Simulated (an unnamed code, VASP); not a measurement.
## Bi2Pd (Urvantsevite) in two plane-wave programs

Aim: how closely do two programs agree when they are given the same cell, functional and k mesh? The cell is taken from a series of VASP runs on this material, whose earlier steps may have relaxed, scaled or displaced it; both programs get it as it stands.

Main program and level: unnamed code; plane waves, with VASP 6.6.1 beside it; relaxation of cell and atoms at PBEsol with D3(BJ).

### Step 1. The starting structure

Symmetry: I4/mmm, No. 139, tetragonal system. Conventional cell: a = 3.315 Å, b = 3.315 Å, c = 12.429 Å, α = 90.00°, β = 90.00°, γ = 90.00°. Nearest to Bi lie 4 Pd at 2.92 Å. Pd has 8 Bi at 2.92 Å nearest. Farther neighbours are not listed.

### Step 2. The unnamed code: relaxation of cell and atoms, PBEsol with D3(BJ)

The unnamed code runs on its default PAW (the set named soft_2) files.

The relaxed volume is the usual yardstick between codes: its relative difference is about their pressure difference at one cell divided by the bulk modulus.

input.yaml

```yaml
crystal:
  lattice:
    - [-1.6574339713, 1.6574339713, 6.2146410279]
    - [1.6574339713, -1.6574339713, 6.2146410279]
    - [1.6574339713, 1.6574339713, -6.2146410279]
  atoms:
    - { symbol: Bi, position: [0.6407075168, 0.6407075168, 0.0] }
    - { symbol: Bi, position: [0.3592924832, 0.3592924832, 0.0] }
    - { symbol: Pd, position: [0.0, 0.0, 0.0] }
hamiltonian:
  xc: pbesol
  pseudopotentials: { kind: paw }
  dispersion: d3bj
kpoints:
  mp_grid: { grid: [12, 12, 12] }
scf:
  occupations: { method: methfessel_paxton, width: 0.1 }
relax:
  f_tol: 0.01
  max_steps: 60
  cell: { stress_tol: 0.05 }
output:
  forces: true
  stress: true
```

Command:

```
dft run input.yaml --threads 4 --pin off --max-ram 9216MiB --backend cpu --events-out ev --progress --plain --runs-dir out
```

Numbers of over 12 decimals in the logs are rounded to 6 here.

The log of the run:

```text
basis.fft_grid_basis auto: the FFT boxes are laid along the combinations [[1, 0, 1], [0, 1, 1], [0, 0, 1]] of the cell's own vectors, 3.315, 3.315 and 6.642 Å long. The dense box has 24×24×45 points. Along the cell's own vectors, as sized, it would have 45×45×45, 3.52 times as many. Of the 16 symmetry operations that the crystal satisfies within crystal.symmetry.tolerance (time reversal apart; of a slab, those that k [...]
Engine: dft, x86_64-unknown-linux-gnu
Pseudopotentials: kind: paw
Pseudopotential: Bi, paw, valence charge 15, recommended cutoff 420 eV (normal), Bi.paw
Pseudopotential: Pd, paw, valence charge 18, recommended cutoff 420 eV (normal), Pd.paw
Functional definition: PBEsol
  exchange = pbesol_x
  correlation = pbesol_c
Crystal: 3 atoms, lattice volume = 68.289 Å³
Basis set: ecut = 420 eV, 1353 PW (Γ), FFT grids on a1+a3, a2+a3, a3, exchange–correlation on 48×48×90 points (8 copies of the dense FFT grid, shifted against one another)
Bands: 29, of which v1, the nominal top of the filled ones, is band 24 counted from 1 (23 counted from 0)
Symmetry: 16 space group operations
Space group: I4/mmm (ITA 139), of the structure as read, at distance tolerance 4.1e-5 Å
k-points: 163 of 1728
Non-local potential: Bi, projectors of the file, l = 0: 2, l = 1: 2, l = 2: 2, l = 3: 2
Non-local potential: Pd, projectors of the file, l = 0: 2, l = 1: 2, l = 2: 2, l = 3: 1
PAW form: soft (Blöchl's): semilocal exchange-correlation on the pseudo side does not see the compensation charge
PAW frozen core: Bi, regenerated for the run's functional, and the local potential with it (the file was generated under x = pbe(κ = 0.804, μ = 0.219515), c = pbe(β = 0.066725))
PAW frozen core: Pd, regenerated for the run's functional, and the local potential with it (the file was generated under x = pbe(κ = 0.804, μ = 0.219515), c = pbe(β = 0.066725))
PAW one-centre angular grid: Bi, 590 points (default); XC on 64 Gauss nodes
PAW one-centre angular grid: Pd, 590 points (default); XC on 64 Gauss nodes
Initial density: superposition of atomic densities (neutral atoms: chi_scale 0, normalization atom), corrected by the library's trained network
Initial wavefunctions: pseudopotential atomic-orbital guess
Functional: x = pbesol(κ = 0.804, μ = 0.123457), c = pbesol(β = 0.046)
SCF iter   1: F=—  HF=-31393.131676 eV  |F-HF|=—  |Δ(HF+E_count)|=         —  Δρ=7.83e-3  dr2=6.28e-2  ethr=1.77e-3  ⟨swp⟩=6.3  Hψ=19164  notcnv=0
preconditioner: auto → Kerker (q_TF=auto, 2.573 Å⁻¹)  [metal: Δε(μ)=0.051 eV  Ē_g=17.500 eV  σ=0.100 eV  W_gap=0.38  n_scr=20 (ndim 8)  ℏωp=28.4 eV  f_vac=0.000  D(μ)=0.76/eV (n_scr^D=2)]
SCF iter   2: F=—  HF=-31393.124028 eV  |F-HF|=—  |Δ(HF+E_count)|=   7.65e-3  S|Δr|=    0.00e0  Δρ=2.26e-3  dr2=2.47e-3  ethr=1.31e-4  ⟨swp⟩=2.0  Hψ=7129  notcnv=0
SCF iter   3: F=—  HF=-31393.123787 eV  |F-HF|=—  |Δ(HF+E_count)|=   2.41e-4  S|Δr|=    0.00e0  Δρ=1.04e-3  dr2=8.49e-4  ethr=5.14e-6  ⟨swp⟩=2.0  Hψ=5917  notcnv=0
SCF iter   4: F=—  HF=-31393.123641 eV  |F-HF|=—  |Δ(HF+E_count)|=   1.46e-4  S|Δr|=    0.00e0  Δρ=2.30e-4  dr2=9.10e-5  ethr=1.77e-6  ⟨swp⟩=2.5  Hψ=7384  notcnv=0
SCF iter   5: F=—  HF=-31393.123620 eV  |F-HF|=—  |Δ(HF+E_count)|=   2.09e-5  S|Δr|=    0.00e0  Δρ=4.38e-5  dr2=4.78e-6  ethr=1.90e-7  ⟨swp⟩=2.1  Hψ=5916  notcnv=0
SCF iter   6: F=—  HF=-31393.123619 eV  |F-HF|=—  |Δ(HF+E_count)|=   9.55e-7  S|Δr|=    0.00e0  Δρ=1.44e-5  dr2=3.56e-7  ethr=9.96e-9  ⟨swp⟩=2.0  Hψ=6031  notcnv=0
SCF iter   7: F=-31393.123619 eV  HF=-31393.123619 eV  |F-HF|=1.10e-8  |Δ(HF+E_count)|=   3.17e-8  S|Δr|=    0.00e0  Δρ=3.21e-6  dr2=1.73e-8  ethr=2.08e-10  ⟨swp⟩=5.0  Hψ=17941  notcnv=0
SCF 1 converged in 7 iterations: F = -31393.123619 eV  dr2 = 1.73e-8
  greatest PAW one-centre occupation: 0.999 electrons in one spin orbital (limit 2), on the Pd atom at site 2 (counted from 0), in its partial waves of l = 0
relax step   1: F+E_penalty+E_count = -31393.12361884 eV  Δ(F+E_penalty+E_count) = +0.000e0 eV  max|allowed force component| = 6.702e-3 eV/Å  Δτ_max = 0.0000 Å  P = -0.057 GPa  Ω = 68.289 Å³  (7 SCF iters, dr2 threshold 1.00e-7 eV, accepted)
[...]
relax step   2: F+E_penalty+E_count = -31393.12362979 eV  Δ(F+E_penalty+E_count) = -1.095e-5 eV  max|allowed force component| = 1.180e-2 eV/Å  Δτ_max = 0.0015 Å  P = +0.077 GPa  Ω = 68.230 Å³  energy of the carried Pulay correction = +1.486e-5 eV  (5 SCF iters, dr2 threshold 1.42e-8 eV, rejected (line search))
[...]
relax step   3: F+E_penalty+E_count = -31393.12363993 eV  Δ(F+E_penalty+E_count) = -2.109e-5 eV  max|allowed force component| = 8.027e-4 eV/Å  Δτ_max = 0.0004 Å  P = -0.002 GPa  Ω = 68.261 Å³  energy of the carried Pulay correction = +6.948e-6 eV  (7 SCF iters, accepted)
[...]
relax step   4: F+E_penalty+E_count = -31393.12363190 eV  Δ(F+E_penalty+E_count) = +8.030e-6 eV  max|allowed force component| = 8.012e-4 eV/Å  Δτ_max = 0.0000 Å  P = -0.002 GPa  Ω = 68.261 Å³  stress off target by 1.33e-2 GPa  SCF on the basis re-selected at this cell (its energy is not comparable with the rows above)  (3 SCF iters)
basis re-selected at this cell: Δ(F+E_penalty+E_count) = +8.030e-6 eV, ΔP = +0.000 GPa vs the last step (what re-selecting the basis moved, of the pressure what is left beyond the Pulay correction that the steps carried, after the strain that the cell walked since its last selection, with what the two solves' SCF thresholds leave and, on support functions, any second-order correction that the steps lacked; it is no m [...]
SCF converged after 3 iterations
Stability not checked: this state was not tested for a lower state beside it, because cold or Methfessel-Paxton smearing, or corrected tetrahedra, fill the levels in a way that the test cannot read (fill_not_monotonic; see scf.lower_state_search)
Free energy (F): -31393.123632 eV
Harris-Foulkes:  -31393.123632 eV  (|F-HF|=0.00e0)
Internal energy: -31393.124364 eV  (E = F + TS)
E sigma→0 (E₀):  -31393.123815 eV
Entropy (-TS):   0.000732 eV (0.244 meV/atom)
Fermi energy:    15.713488 eV
--- Per-component energies (eV) ---
  E_band       = -281.542302
  E_kinetic    = 1124.561903
  E_local      = -5138.961256  (includes V_loc(G=0)·N_el)
  E_nonlocal   = 1344.851868
  E_hartree    = 1898.529584
  E_xc         = -470.984263
  E_vxc        = -503.093405  (∫ρ·V_xc dr)
  E_paw        = -24705.155865  (= ΣΔE_a)
  E_vpaw       = -905.959690  (= ΣTr[D̂ρ^β])
  E_aug_tail   = -0.000739  (compensation charges beyond the density's cutoff)
  E_ewald      = -5444.632135
  E_disp       = -1.815489  (pairwise vdW)
  E_core_change = 0.482029  (= ΣΔE_core)
  E_smearing   = 0.000732  (= −TS)
  E_closure    = 0.000000  (closes the sum)
  Σ components = -31393.123632   (vs F -31393.123632, Δ=0.00e0)
--- Forces (eV/Å), atoms counted from 1 ---
  atom   1  Bi     0.00000000     0.00000000    -0.00080119
  atom   2  Bi     0.00000000     0.00000000     0.00080119
  atom   3  Pd    -0.00000000     0.00000000    -0.00000000
  max |Σ_I F_I| component: 3.16e-30 eV/Å
--- Stress (GPa, compression-positive) ---
       -0.009436       0.000000       0.000000
        0.000000      -0.009436       0.000000
        0.000000      -0.000000       0.013288
  P = ⅓ Tr σ = -0.0019 GPa (-0.019 kbar)
--- Relaxed structure (3 steps of the walk, 2 accepted, 1 SCFs on fresh bases) ---
  F+E_penalty+E_count = -31393.12363190 eV   max|allowed force component| = 8.012e-4 eV/Å   (the final SCF, on the basis selected at the relaxed cell)
  cell:  # Å, volume = 68.2610 Å³
    - [-1.656921, 1.656921, 6.215972]
    - [1.656921, -1.656921, 6.215972]
    - [1.656921, 1.656921, -6.215972]
  atoms:
    - { symbol: Bi, position: [0.640672, 0.640672, 0] }
    - { symbol: Bi, position: [0.359328, 0.359328, 0] }
    - { symbol: Pd, position: [0, 0, 0] }
```

Run time: 9.5 s. Hardware: 4 threads of Intel Xeon Platinum 8375C at 2.90GHz (Ice Lake), shared host; peak memory 0.64 GiB; 36 s of CPU time.

### Step 3. VASP: relaxation of cell and atoms, PBEsol with D3(BJ)

The same cell, functional, mesh and smearing now go to VASP, with its own data sets and cutoff.

Lines of VASP's logs that name or quote its potential files are left out.

INCAR

```
SYSTEM = Bi2Pd
PREC = Accurate
ENCUT = 450
EDIFF = 1E-06
NELM = 100
ISMEAR = 1
SIGMA = 0.1
LREAL = .FALSE.
ALGO = Normal
GGA = PS
IVDW = 12
NBANDS = 26
LORBIT = 11
LWAVE = .FALSE.
LCHARG = .FALSE.
KPAR = 2
IBRION = 2
NSW = 50
ISIF = 3
EDIFFG = -0.01
```

POSCAR

```
Bi2Pd
1.0
   -1.6574339713      1.6574339713      6.2146410279
    1.6574339713     -1.6574339713      6.2146410279
    1.6574339713      1.6574339713     -6.2146410279
Bi Pd
2 1
Direct
    0.6407075168      0.6407075168      0.0000000000
    0.3592924832      0.3592924832      0.0000000000
    0.0000000000      0.0000000000      0.0000000000
```

KPOINTS

```
Automatic mesh
0
Gamma
12 12 12
0 0 0
```

Potentials, in the order of the species: Bi_d and Pd (PBE family, release 64).

Command:

```
mpirun -np 2 vasp_std
```

The log of the run:

```text
[banner, memory and clock lines left out]
running    2 mpi-ranks, on    1 nodes
 distrk:  each k-point on    1 cores,    2 groups
 distr:  one band on    1 cores,    1 groups

 POSCAR found type information on POSCAR BiPd
 POSCAR found :  2 types and       3 ions
|                                                                             |
|               ----> ADVICE to this user running VASP <----                  |
|                                                                             |
|     You enforced a specific xc type in the INCAR file but a different       |
|     [... a line on the potential file left out ...]
|     I HOPE YOU KNOW WHAT YOU ARE DOING!                                     |
|                                                                             |

 LDA part: xc-table for (Slater+PW92), standard interpolation
 POSCAR, INCAR and KPOINTS ok, starting setup
 FFT: planning ... GRIDC
 FFT: planning ... GRID_SOFT
 FFT: planning ... GRID
 WAVECAR not read
 entering main loop
       N       E                     dE             d eps       ncg     rms          rms(c)
DAV:   1     0.397939825177E+03    0.39794E+03   -0.19279E+04  8518   0.177E+03
DAV:   2     0.195205394631E+02   -0.37842E+03   -0.37117E+03  8624   0.469E+02
DAV:   3    -0.142756438444E+02   -0.33796E+02   -0.33352E+02 10188   0.154E+02
DAV:   4    -0.153904917240E+02   -0.11148E+01   -0.11125E+01 10184   0.292E+01
DAV:   5    -0.154366200602E+02   -0.46128E-01   -0.46123E-01 11672   0.539E+00    0.507E+00
DAV:   6    -0.152668233928E+02    0.16980E+00   -0.34376E-01  9298   0.476E+00    0.259E+00
DAV:   7    -0.152314738729E+02    0.35350E-01   -0.16383E-01 10050   0.323E+00    0.110E+00
DAV:   8    -0.152212400372E+02    0.10234E-01   -0.62631E-02  9940   0.165E+00    0.357E-01
DAV:   9    -0.152204310719E+02    0.80897E-03   -0.57988E-03 11510   0.669E-01    0.677E-02
DAV:  10    -0.152203863095E+02    0.44762E-04   -0.52396E-04  9220   0.167E-01    0.251E-02
DAV:  11    -0.152203841258E+02    0.21837E-05   -0.54735E-05 10956   0.544E-02    0.342E-03
DAV:  12    -0.152203838276E+02    0.29819E-06   -0.27022E-06  7738   0.140E-02
   1 F= -.17034563E+02 E0= -.17034820E+02  d E =-.170346E+02
 curvature:   0.00 expect dE= 0.000E+00 dE for cont linesearch  0.000E+00
 trial: gam= 0.00000 g(F)=  0.123E-05 g(S)=  0.122E-04 ort = 0.000E+00 (trialstep = 0.100E+01)
 search vector abs. value=  0.134E-04
 reached required accuracy - stopping structural energy minimisation
```

OUTCAR, selected parts (step 3):

```text
ion  position               nearest neighbor table
   1  0.641  0.641  0.000-   3 2.92   3 2.92   3 2.92   3 2.92   2 3.50   2 3.59   2 3.59   2 3.59
                             2 3.59
   2  0.359  0.359  0.000-   3 2.92   3 2.92   3 2.92   3 2.92   1 3.50   1 3.59   1 3.59   1 3.59
                             1 3.59
   3  0.000  0.000  0.000-   1 2.92   1 2.92   1 2.92   2 2.92   1 2.92   2 2.92   2 2.92   2 2.92

  LATTYP: Found a body centered tetragonal cell.
 ALAT       =     3.3148679426
 C/A-ratio  =     3.7495557202

 Subroutine GETGRP returns: Found 16 space group operations
 (whereof 16 operations were pure point group operations)

The static configuration has the point symmetry D_4h.

 Found    163 irreducible k-points:

   k-points           NKPTS =    163   k-points in BZ     NKDIM =    163   number of bands    NBANDS=     26

   dimension x,y,z NGX =    48 NGY =   48 NGZ =   48
   dimension x,y,z NGXF=    96 NGYF=   96 NGZF=   96

   ENCUT  =  450.0 eV  33.07 Ry    5.75 a.u.  11.49 11.49 11.49*2*pi/ulx,y,z

   NELECT =      40.0000    total number of electrons

 k-points in reciprocal lattice and weights: Automatic mesh
   0.00000000  0.00000000  0.00000000       0.001
   0.08333333  0.00000000  0.00000000       0.005
   0.16666667  0.00000000 -0.00000000       0.005
   0.25000000  0.00000000 -0.00000000       0.005
   0.33333333  0.00000000 -0.00000000       0.005
   0.41666667  0.00000000 -0.00000000       0.005
   0.50000000  0.00000000 -0.00000000       0.002
   0.08333333  0.08333333  0.00000000       0.005
   0.16666667  0.08333333 -0.00000000       0.009
[...]
-0.41666667 -0.41666667  0.41666667       0.001
   0.50000000  0.50000000  0.50000000       0.001

 average (electrostatic) potential at core
       1-100.9663       2-100.9663       3 -70.8258

 E-fermi :  10.0482

 k-point     1 :       0.0000    0.0000    0.0000
  band No.  band energies     occupation
    ...
     14       5.8556      2.00000
     15       6.6420      2.00000
     16       6.6420      2.00000
     17       7.0610      2.00000
     18       7.3036      2.00000
     19      12.1988      0.00000
     20      12.6492      0.00000
     21      12.6492      0.00000
     22      13.0506      0.00000
     23      13.0506      0.00000
    ...

 k-point     2 :       0.0833    0.0000    0.0000
  band No.  band energies     occupation
    ...
     14       5.8773      2.00000
     15       6.5955      2.00000
     16       6.6705      2.00000
     17       7.0660      2.00000
     18       7.2400      2.00000
     19      11.1199     -0.00000
     20      11.7167     -0.00000
     21      12.7040      0.00000
     22      13.1023      0.00000
     23      13.2196      0.00000
    ...

 k-point     3 :       0.1667    0.0000   -0.0000
  band No.  band energies     occupation
    ...
     15       6.4565      2.00000
     16       6.7473      2.00000
     17       7.0769      2.00000
     18       7.0779      2.00000
     19       9.3173      2.00000
     20      10.2300     -0.02751
     21      12.8995      0.00000
     22      13.1899      0.00000
     23      13.6579      0.00000
     24      16.5483      0.00000
    ...

 Edisp (eV)   -1.81418

  Total       0.00448     0.00448     0.02678     0.00000     0.00000    -0.00000
  in kB       0.10506     0.10506     0.62821     0.00000     0.00000    -0.00000
  external pressure =        0.28 kB  Pullay stress =        0.00 kB

  energy-cutoff  :      450.00
  volume of cell :       68.29
      direct lattice vectors                 reciprocal lattice vectors
    -1.657433971  1.657433971  6.214641028     0.000000000  0.301671143  0.080455170
     1.657433971 -1.657433971  6.214641028     0.301671143  0.000000000  0.080455170
     1.657433971  1.657433971 -6.214641028     0.301671143  0.301671143  0.000000000

 POSITION                                       TOTAL-FORCE (eV/Angst)
 -----------------------------------------------------------------------------------
      0.00000      0.00000      7.96353         0.000000      0.000000      0.003569
      0.00000      0.00000      4.46575         0.000000      0.000000     -0.003569
      0.00000      0.00000      0.00000        -0.000000     -0.000000      0.000000
 -----------------------------------------------------------------------------------
    total drift:                                0.000000     -0.000000      0.000000

  FREE ENERGIE OF THE ION-ELECTRON SYSTEM (eV)
  ---------------------------------------------------
  free  energy   TOTEN  =       -17.0345633381 eV

  energy  without entropy=      -17.0353346133  energy(sigma->0) =      -17.03482043

 reached required accuracy - stopping structural energy minimisation

 total charge
# of ion       s       p       d       tot
------------------------------------------
    1        1.543   1.323   9.946  12.813
    2        1.543   1.323   9.946  12.813
    3        0.415   0.417   8.635   9.466
--------------------------------------------------
tot          3.501   3.064  28.527  35.092

[... 3 further parts left out ...]
```

Dispersion corrections of this kind ignore metallic screening and tend to overbind metals.

### Step 4. Side by side

Known differences besides the potentials themselves: both relaxations stop at a tolerance, which leaves soft axes loose, and VASP keeps its plane-wave basis; the data sets hold 48 valence electrons in the unnamed code (default PAW (the set named soft_2) files) and 40 in VASP; the cutoff is 420 eV in the unnamed code and 450 eV in VASP; the unnamed code makes its cores anew for this functional, VASP keeps those of its PBE data sets; VASP leaves aspherical gradient terms in its spheres out (LASPH is not set), the unnamed code keeps them; the unnamed code adds a Pulay correction to the stress that steers its cell, VASP none. Total energies have different zeros and are not compared.

The two programs side by side:

```
                                         quantity  unnamed  VASP  difference
                                      volume (Å³)   68.26  68.29     -0.04 %
edge a after relaxation, in the typed setting (Å)   6.643  6.642     +0.02 %
```

The walks stopped with 0.00 GPa left in the unnamed code and 0.03 GPa in VASP; each walk ends within a tolerance, so the volume difference is uncertain by about these residues over the bulk modulus, most in soft cells.

### Step 5. What came out

```yaml
difference_in_volume_relaxation_of_cell_and_atoms_pbesol_with_d3_bj: -0.040 %
```

**Reading.** The difference in volume is -0.040 % (relaxation of cell and atoms, PBEsol with D3(BJ)), within the 1.2 % picked in this series as the mark of a large difference, as far as the stopping tolerances let one tell. Such differences can come from data sets, numerical settings and the points named under the comparisons, not from the functional's error against experiment.

[Lines on the potential files, build, host, timing and source positions are cut from VASP's logs without a mark.]

[Logs are printed without paths, hosts, clocks, repeated set-up lines and the standing remarks that a program may print on its own settings, such as how far it seeks lower states.]

[Hosts, paths, dates, database ids (printed as entryN), source tags and the programs' standing remarks are cut or masked in the printed files.]
